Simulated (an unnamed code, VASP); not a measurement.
# BaZrO3 in two plane-wave programs, part 2 of 2

One calculation is typed for both programs; each brings its own data sets. How far apart do they land? The cell is taken from a series of runs on this material, whose earlier steps may have relaxed, scaled, displaced or heated it; both programs get it as it stands.

VASP 6.6.1 and the unnamed code.

So far: Set-up; VASP: single point, PBE0.

## 3. The unnamed code: single point, PBE0

Level of this step: the unnamed code beside VASP: Kohn-Sham DFT, plane waves, PBE0 (unnamed code).

The unnamed code runs on its default PAW (the set named soft_2) files.

The same cell, functional and mesh now go to the unnamed code, which takes its cutoff from its data sets.

File input.yaml:

```yaml
crystal:
  lattice:
    - [4.19134, 0.0, 0.0]
    - [0.0, 4.19134, 0.0]
    - [0.0, 0.0, 4.19134]
  atoms:
    - { symbol: Ba, position: [0.0, 0.0, 0.0] }
    - { symbol: Zr, position: [0.5, 0.5, 0.5] }
    - { symbol: O, position: [0.0, 0.5, 0.5] }
    - { symbol: O, position: [0.5, 0.0, 0.5] }
    - { symbol: O, position: [0.5, 0.5, 0.0] }
kpoints:
  mp_grid: { grid: [4, 4, 4] }
  band_path:
    path: [[0.0, 0.0, 0.0], [0.0, 0.5, 0.0], [0.5, 0.5, 0.0], [0.5, 0.5, 0.5]]
    npoints: 1
hamiltonian:
  xc: pbe0
scf:
  occupations: { method: fixed }
  n_extra_bands: 5
output:
  forces: true
  stress: true
  eigenvalues: true
  write_density: true
  write_potential: true
  elf: true
  volumetric_format: npy
```

Numbers of over 12 decimals in the logs are rounded to 6 here.

The log of the run:

```text
Warning: output.stress: scf.convergence.dr2_threshold = 1e-7 eV (the SCF's general default) is looser than the 5e-10 eV advised for a printed stress (1e-10 eV for each atom of the cell: 5). What an SCF threshold leaves in a stress goes as its square root, and in the free energy as the threshold itself, and one threshold admits the most on a small cell: [figures from the program's tests cut] Set scf.convergence.dr2_threshold to 5e-10 eV or tighter. The threshold is an SCF's pass mark: one that does not reach it within its budget of iterations ends unconverged, or closes short of it on a stop that the run arms, and scf.convergence.dr2_threshold's page says what that costs each kind of run
Warning: output.stress: scf.exx.energy_threshold = 1e-6 eV is looser than the 5e-8 eV advised for a stress under a hybrid functional (1e-8 eV for each atom of the cell: 5). Every SCF of the exchange loop can meet its threshold on dr2 while the loop round them stops early: no threshold on dr2 bounds what that leaves in the stress. Set scf.exx.energy_threshold to 5e-8 eV or tighter. The threshold is the loop's pass mark: a loop that does not reach it within its budget of cycles ends unconverged, and scf.exx.energy_threshold's page has the law
scf.n_extra_bands = 5 over 20 filled bands (N_el = 40.0): the run solves 25 bands
GPUs: using 1 of 1 available (devices: 1).
Engine: dft, x86_64-unknown-linux-gnu
Pseudopotentials: kind: paw
Pseudopotential: Ba, paw, valence charge 10, recommended cutoff 420 eV (normal), Ba.paw
Pseudopotential: Zr, paw, valence charge 12, recommended cutoff 420 eV (normal), Zr.paw
Pseudopotential: O, paw, valence charge 6, recommended cutoff 420 eV (normal), O.paw
Functional definition: PBE0
  parameter a = 0.25
  parameter kappa = 0.804
  parameter beta = 0.066725
  exchange = (1 - a)*pbe_x(kappa = kappa, mu = beta*pi^2/3) + a*exact_x
  correlation = pbe_c(beta = beta)
davidson cushion auto → on  (no smearing: the cushion is to keep the highest requested band from converging to the state above it; pin scf.eigensolver.cushion to override)
device memory: the entry about to start is reckoned to put 0.6 GiB on a device that reports 68.4 GiB free (of which the cap on the GPU budget leaves the run 24.0 GiB)
GPU FFT provider: cuFFT
GPU libraries: cuBLAS 13.8.1, cuFFT 12.4.0, cuSOLVER 12.3.2
Crystal: 5 atoms, lattice volume = 73.631 Å³
Basis set: ecut = 420 eV, 1419 PW (Γ), exchange–correlation on 60×60×60 points (8 copies of the dense FFT grid, shifted against one another)
Bands: 25, of which v1, the nominal top of the filled ones, is band 20 counted from 1 (19 counted from 0)
Symmetry: 48 space group operations
Space group: Pm-3m (ITA 221), of the structure as read, at distance tolerance 4.2e-5 Å
k-points: 10 of 64
Non-local potential: Ba, projectors of the file, l = 0: 3, l = 1: 2, l = 2: 2, l = 3: 2
Non-local potential: Zr, projectors of the file, l = 0: 3, l = 1: 2, l = 2: 2, l = 3: 2
Non-local potential: O, projectors of the file, l = 0: 2, l = 1: 2, l = 2: 1
PAW form: soft (Blöchl's): semilocal exchange-correlation on the pseudo side does not see the compensation charge
PAW frozen core: Ba, regenerated for the run's functional, and the local potential with it (the file was generated under x = pbe(κ = 0.804, μ = 0.219515), c = pbe(β = 0.066725))
PAW frozen core: Zr, regenerated for the run's functional, and the local potential with it (the file was generated under x = pbe(κ = 0.804, μ = 0.219515), c = pbe(β = 0.066725))
PAW frozen core: O, regenerated for the run's functional, and the local potential with it (the file was generated under x = pbe(κ = 0.804, μ = 0.219515), c = pbe(β = 0.066725))
PAW one-centre angular grid: Ba, 194 points (default); XC on 64 Gauss nodes
PAW one-centre angular grid: Zr, 590 points (default); XC on 64 Gauss nodes
PAW one-centre angular grid: O, 110 points (default); XC on 64 Gauss nodes
Initial density: superposition of atomic densities (neutral atoms: chi_scale 0, normalization atom), corrected by the library's trained network
Initial wavefunctions: pseudopotential atomic-orbital guess
GPU buffer pool allocated for 27000 grid points (all kernels)
GPU transforms: local potential and band sums: pruned to the plane-wave sphere, on 30×30×30
Functional: x = pbe(κ = 0.804, μ = 0.219515), c = pbe(β = 0.066725), warm-up for x = 0.75 pbe(κ = 0.804, μ = 0.219515) + 0.25 exact, c = pbe(β = 0.066725)
SCF iter   1: F=—  HF=-11844.658724 eV  |F-HF|=—  |Δ(HF+E_count)|=         —  Δρ=9.48e-4  dr2=3.28e-4  ethr=1.77e-3  ⟨swp⟩=2.0  Hψ=1851  notcnv=0
preconditioner: auto → none  [insulator: Δε(μ)=3.235 eV  Ē_g=16.187 eV  n_scr=18 (ndim 8)  ℏωp=26.7 eV  f_vac=0.000]
SCF iter   2: F=-11844.660003 eV  HF=-11844.659914 eV  |F-HF|=8.88e-5  |Δ(HF+E_count)|=   1.19e-3  Δρ=4.25e-4  dr2=6.12e-5  ethr=8.21e-7  ⟨swp⟩=8.5  Hψ=1180  notcnv=0  defer=12
SCF 1 stopped early in 2 iterations: F = -11844.660003 eV  dr2 = 6.12e-5
  greatest PAW one-centre occupation: 0.995 electrons in one spin orbital (limit 2), on the Zr atom at site 1 (counted from 0), in its partial waves of l = 0
device memory: the entry about to start is reckoned to put 1.2 GiB on a device that reports 67.1 GiB free (of which the cap on the GPU budget leaves the run 24.0 GiB)
[...]
Frozen-core exchange: fock
SCF iter   1: F=—  HF=-11850.471092 eV  |F-HF|=—  |Δ(HF+E_count)|=         —  Δρ=1.05e-2  dr2=1.35e-1  ethr=1.53e-6  ⟨swp⟩=8.3  Hψ=1506  notcnv=0
preconditioner: auto → none  [insulator: Δε(μ)=5.782 eV  Ē_g=19.330 eV  n_scr=18 (ndim 8)  ℏωp=26.7 eV  f_vac=0.000]
SCF iter   2: F=—  HF=-11850.432831 eV  |F-HF|=—  |Δ(HF+E_count)|=   3.83e-2  Δρ=8.37e-3  dr2=2.84e-2  ethr=1.53e-6  ⟨swp⟩=7.1  Hψ=1353  notcnv=0
SCF iter   3: F=—  HF=-11850.448843 eV  |F-HF|=—  |Δ(HF+E_count)|=   1.60e-2  Δρ=3.03e-3  dr2=5.64e-3  ethr=1.53e-6  ⟨swp⟩=5.2  Hψ=1035  notcnv=0
SCF iter   4: F=—  HF=-11850.446902 eV  |F-HF|=—  |Δ(HF+E_count)|=   1.94e-3  Δρ=1.25e-3  dr2=1.10e-3  ethr=1.53e-6  ⟨swp⟩=4.1  Hψ=846  notcnv=0
SCF iter   5: F=—  HF=-11850.449514 eV  |F-HF|=—  |Δ(HF+E_count)|=   2.61e-3  Δρ=1.33e-3  dr2=1.34e-3  ethr=1.53e-6  ⟨swp⟩=4.0  Hψ=768  notcnv=0
iter 6 solved again at ethr=1.77e-8 eV; its pass at ethr=1.53e-6 eV (dr2=7.09e-6 eV) is discarded
SCF iter   6: F=-11850.449125 eV  HF=-11850.449128 eV  |F-HF|=3.48e-6  |Δ(HF+E_count)|=   3.85e-4  Δρ=1.55e-4  dr2=1.12e-5  ethr=1.77e-8  ⟨swp⟩=4.8  Hψ=1515  notcnv=0
SCF 2 stopped early in 6 iterations: F = -11850.449125 eV  dr2 = 1.12e-5
  greatest PAW one-centre occupation: 0.993 electrons in one spin orbital (limit 2), on the Zr atom at site 1 (counted from 0), in its partial waves of l = 0
hybrid outer 1: dexx = +2.932e-2 eV, tail = 5.21e-5 eV
GPU FFT provider: cuFFT
GPU libraries: cuBLAS 13.8.1, cuFFT 12.4.0, cuSOLVER 12.3.2
GPU buffer pool allocated for 27000 grid points (all kernels)
GPU transforms: local potential and band sums: pruned to the plane-wave sphere, on 30×30×30
Exchange kernel: α = 0.2500, full range, Wigner–Seitz truncation, v(0) = 9633.1570 eV·Å³, q-mesh 4×4×4, nearest image of the exchange supercell L = 16.77 Å, pair-density grid 24×24×24, without the augmentation charges, whose exchange is taken in its separable form by FFT convolution over the k-point mesh (sized by the pseudopotential files, 30×30×30 at the most), smooth part of the exact exchange by density-matrix convolution in up to 2.51 GiB of GPU memory as planned if the GPU has room (build and FFT work areas not counted)
Frozen-core exchange: fock
SCF iter   1: F=—  HF=-11850.449027 eV  |F-HF|=—  |Δ(HF+E_count)|=         —  Δρ=8.05e-5  dr2=4.72e-6  ethr=6.52e-7  ⟨swp⟩=3.3  Hψ=584  notcnv=0
preconditioner: auto → none  [insulator: Δε(μ)=5.469 eV  Ē_g=15.052 eV  n_scr=18 (ndim 8)  ℏωp=23.7 eV  f_vac=0.000]
SCF iter   2: F=—  HF=-11850.449027 eV  |F-HF|=—  |Δ(HF+E_count)|=   3.51e-7  Δρ=2.63e-5  dr2=4.23e-7  ethr=1.06e-8  ⟨swp⟩=4.8  Hψ=853  notcnv=0
SCF iter   3: F=—  HF=-11850.449028 eV  |F-HF|=—  |Δ(HF+E_count)|=   1.29e-6  Δρ=2.47e-5  dr2=4.09e-7  ethr=6.36e-10  ⟨swp⟩=5.3  Hψ=774  notcnv=0
SCF iter   4: F=-11850.449028 eV  HF=-11850.449028 eV  |F-HF|=2.75e-9  |Δ(HF+E_count)|=   1.14e-7  Δρ=3.21e-6  dr2=5.03e-9  ethr=6.36e-10  ⟨swp⟩=3.9  Hψ=729  notcnv=0
SCF 3 converged in 4 iterations: F = -11850.449028 eV  dr2 = 5.03e-9
  Residual-converged pass: ⟨swp⟩=4.0  Hψ=751  notcnv=0  max |occ|·‖R‖ = 2.1e-6 eV (tolerance 2.4e-6 eV)  dr2=5.56e-9  dr2_onsite=5.25e-10  max |Δocc| = 0.0e0
  greatest PAW one-centre occupation: 0.992 electrons in one spin orbital (limit 2), on the Zr atom at site 1 (counted from 0), in its partial waves of l = 0
hybrid outer 2: dexx = +1.464e-6 eV, tail = 1.99e-8 eV, Δε = 1.86e-3 eV (about 4.43e-5 eV left of the loop's levels)
device memory: the entry about to start is reckoned to put 0.4 GiB on a device that reports 70.0 GiB free (of which the cap on the GPU budget leaves the run 24.0 GiB)
NSCF: frozen V_eff on 4 k-points
hybrid SCF converged: 2 outer / 10 inner (+2 warm-up), last move |dexx| = 1.46e-6 eV, tail = 1.99e-8 eV
Stability not checked: this state was not tested for a lower state beside it, because the functional holds exact exchange (a hybrid, or Hartree-Fock), whose exchange loop this test does not read (fock_operator; see scf.lower_state_search)
Free energy (F): -11850.449028 eV
Frozen-core exchange: fock
Harris-Foulkes:  -11850.449028 eV  (|F-HF|=2.75e-9)
Internal energy: -11850.449028 eV  (E = F + TS)
E sigma→0 (E₀):  -11850.449028 eV
Fermi energy:    8.412323 eV
--- Per-component energies (eV) ---
  E_band       = -180.083020
  E_kinetic    = 1035.830343
  E_local      = -1935.649209  (includes V_loc(G=0)·N_el)
  E_nonlocal   = 270.879816
  E_hartree    = 687.088989
  E_xc         = -429.638798
  E_vxc        = -475.848170  (∫ρ·V_xc dr)
  E_exx        = -125.887837  (= α·E_x^exact, valence–valence)
  E_paw        = -8658.692120  (= ΣΔE_a)
  E_vpaw       = -197.706556  (= ΣTr[D̂ρ^β])
  E_aug_tail   = 0.007314  (compensation charges beyond the density's cutoff)
  E_ewald      = -2693.776990
  E_core_change = -0.610528  (= ΣΔE_core)
  E_smearing   = -0.000000  (= −TS)
  E_closure    = -0.000008  (closes the sum)
  Σ components = -11850.449028   (vs F -11850.449028, Δ=0.00e0)
--- Forces (eV/Å), atoms counted from 1 ---
  atom   1  Ba     0.00000000     0.00000000    -0.00000000
  atom   2  Zr    -0.00000000    -0.00000000     0.00000000
  atom   3  O      0.00000000    -0.00000000     0.00000000
  atom   4  O     -0.00000000    -0.00000000     0.00000000
  atom   5  O      0.00000000    -0.00000000     0.00000000
  max |Σ_I F_I| component: 2.31e-29 eV/Å
--- Stress (GPa, compression-positive) ---
        0.097822       0.000000      -0.000000
       -0.000000       0.097822       0.000000
       -0.000000       0.000000       0.097822
  P = ⅓ Tr σ = 0.0978 GPa (0.978 kbar)
--- Band table (eV; the first three rows and the last of 10) ---
  k-point 0: bands = [... 16 lower, 7.3349, 8.1498, 8.1498, 8.1498, 13.8787, 13.8787, 13.8787, 15.3741, ... 1 higher]
  k-point 1: bands = [... 16 lower, 6.9826, 7.0633, 7.9770, 7.9770, 14.0706, 15.1467, 15.1467, 16.2668, ... 1 higher]
  k-point 2: bands = [... 16 lower, 6.5871, 6.6735, 7.8704, 7.8704, 14.2992, 16.6069, 16.6069, 17.2745, ... 1 higher]
  k-point 9: bands = [... 16 lower, 5.7536, 8.4123, 8.4123, 8.4123, 16.7739, 16.7739, 16.7739, 18.0543, ... 1 higher]
```

Wall time 17 s (1 × NVIDIA H100 80GB HBM3 (shared by up to 3 runs) with 3 threads of AMD EPYC 7R13 (Zen 3), shared host).

The column dr2 measures how far the density is from self-consistency, as an energy; F and HF (Harris–Foulkes) agree once it is small.

## 4. Differences

Known differences besides the potentials themselves: exact exchange at q = 0 is treated differently, which shows on coarse meshes; VASP keeps PBE cores, the unnamed code makes them for the functional; fixed occupations in the unnamed code, narrow Gaussian smearing in VASP; the cutoff is 420 eV in the unnamed code and 520 eV in VASP; VASP takes a coarser grid for exact exchange (PRECFOCK = Fast). Total energies have different zeros and are not compared.

Compared:

```
              quantity  unnamed  VASP  difference
        pressure (GPa)    0.10   1.06       -0.96
gap on the k mesh (eV)   5.466  5.436      +0.031
```

A gap on the mesh is an upper bound, since the band edges may lie between its points.

## 5. What came out

```json
{
 "difference in gap on the k mesh (single point, PBE0)": "0.031 eV",
 "difference in pressure (single point, PBE0)": "-0.96 GPa"
}
```

The difference in pressure is -0.96 GPa (single point, PBE0), at about the 1 GPa picked in this series as the mark of a large difference. Such differences can come from data sets, numerical settings and the points named under the comparisons, not from the functional's error against experiment.

[Lines on the potential files, build, host, timing and source positions are cut from VASP's logs without a mark.]

[Logs are printed without paths, hosts, clocks, repeated set-up lines and the standing remarks that a program may print on its own settings, such as how far it seeks lower states.]

[Hosts, paths, dates, database ids (printed as entryN), source tags and the programs' standing remarks are cut or masked in the printed files.]

[VASP runs that did not converge can be left out without a line of their own.]
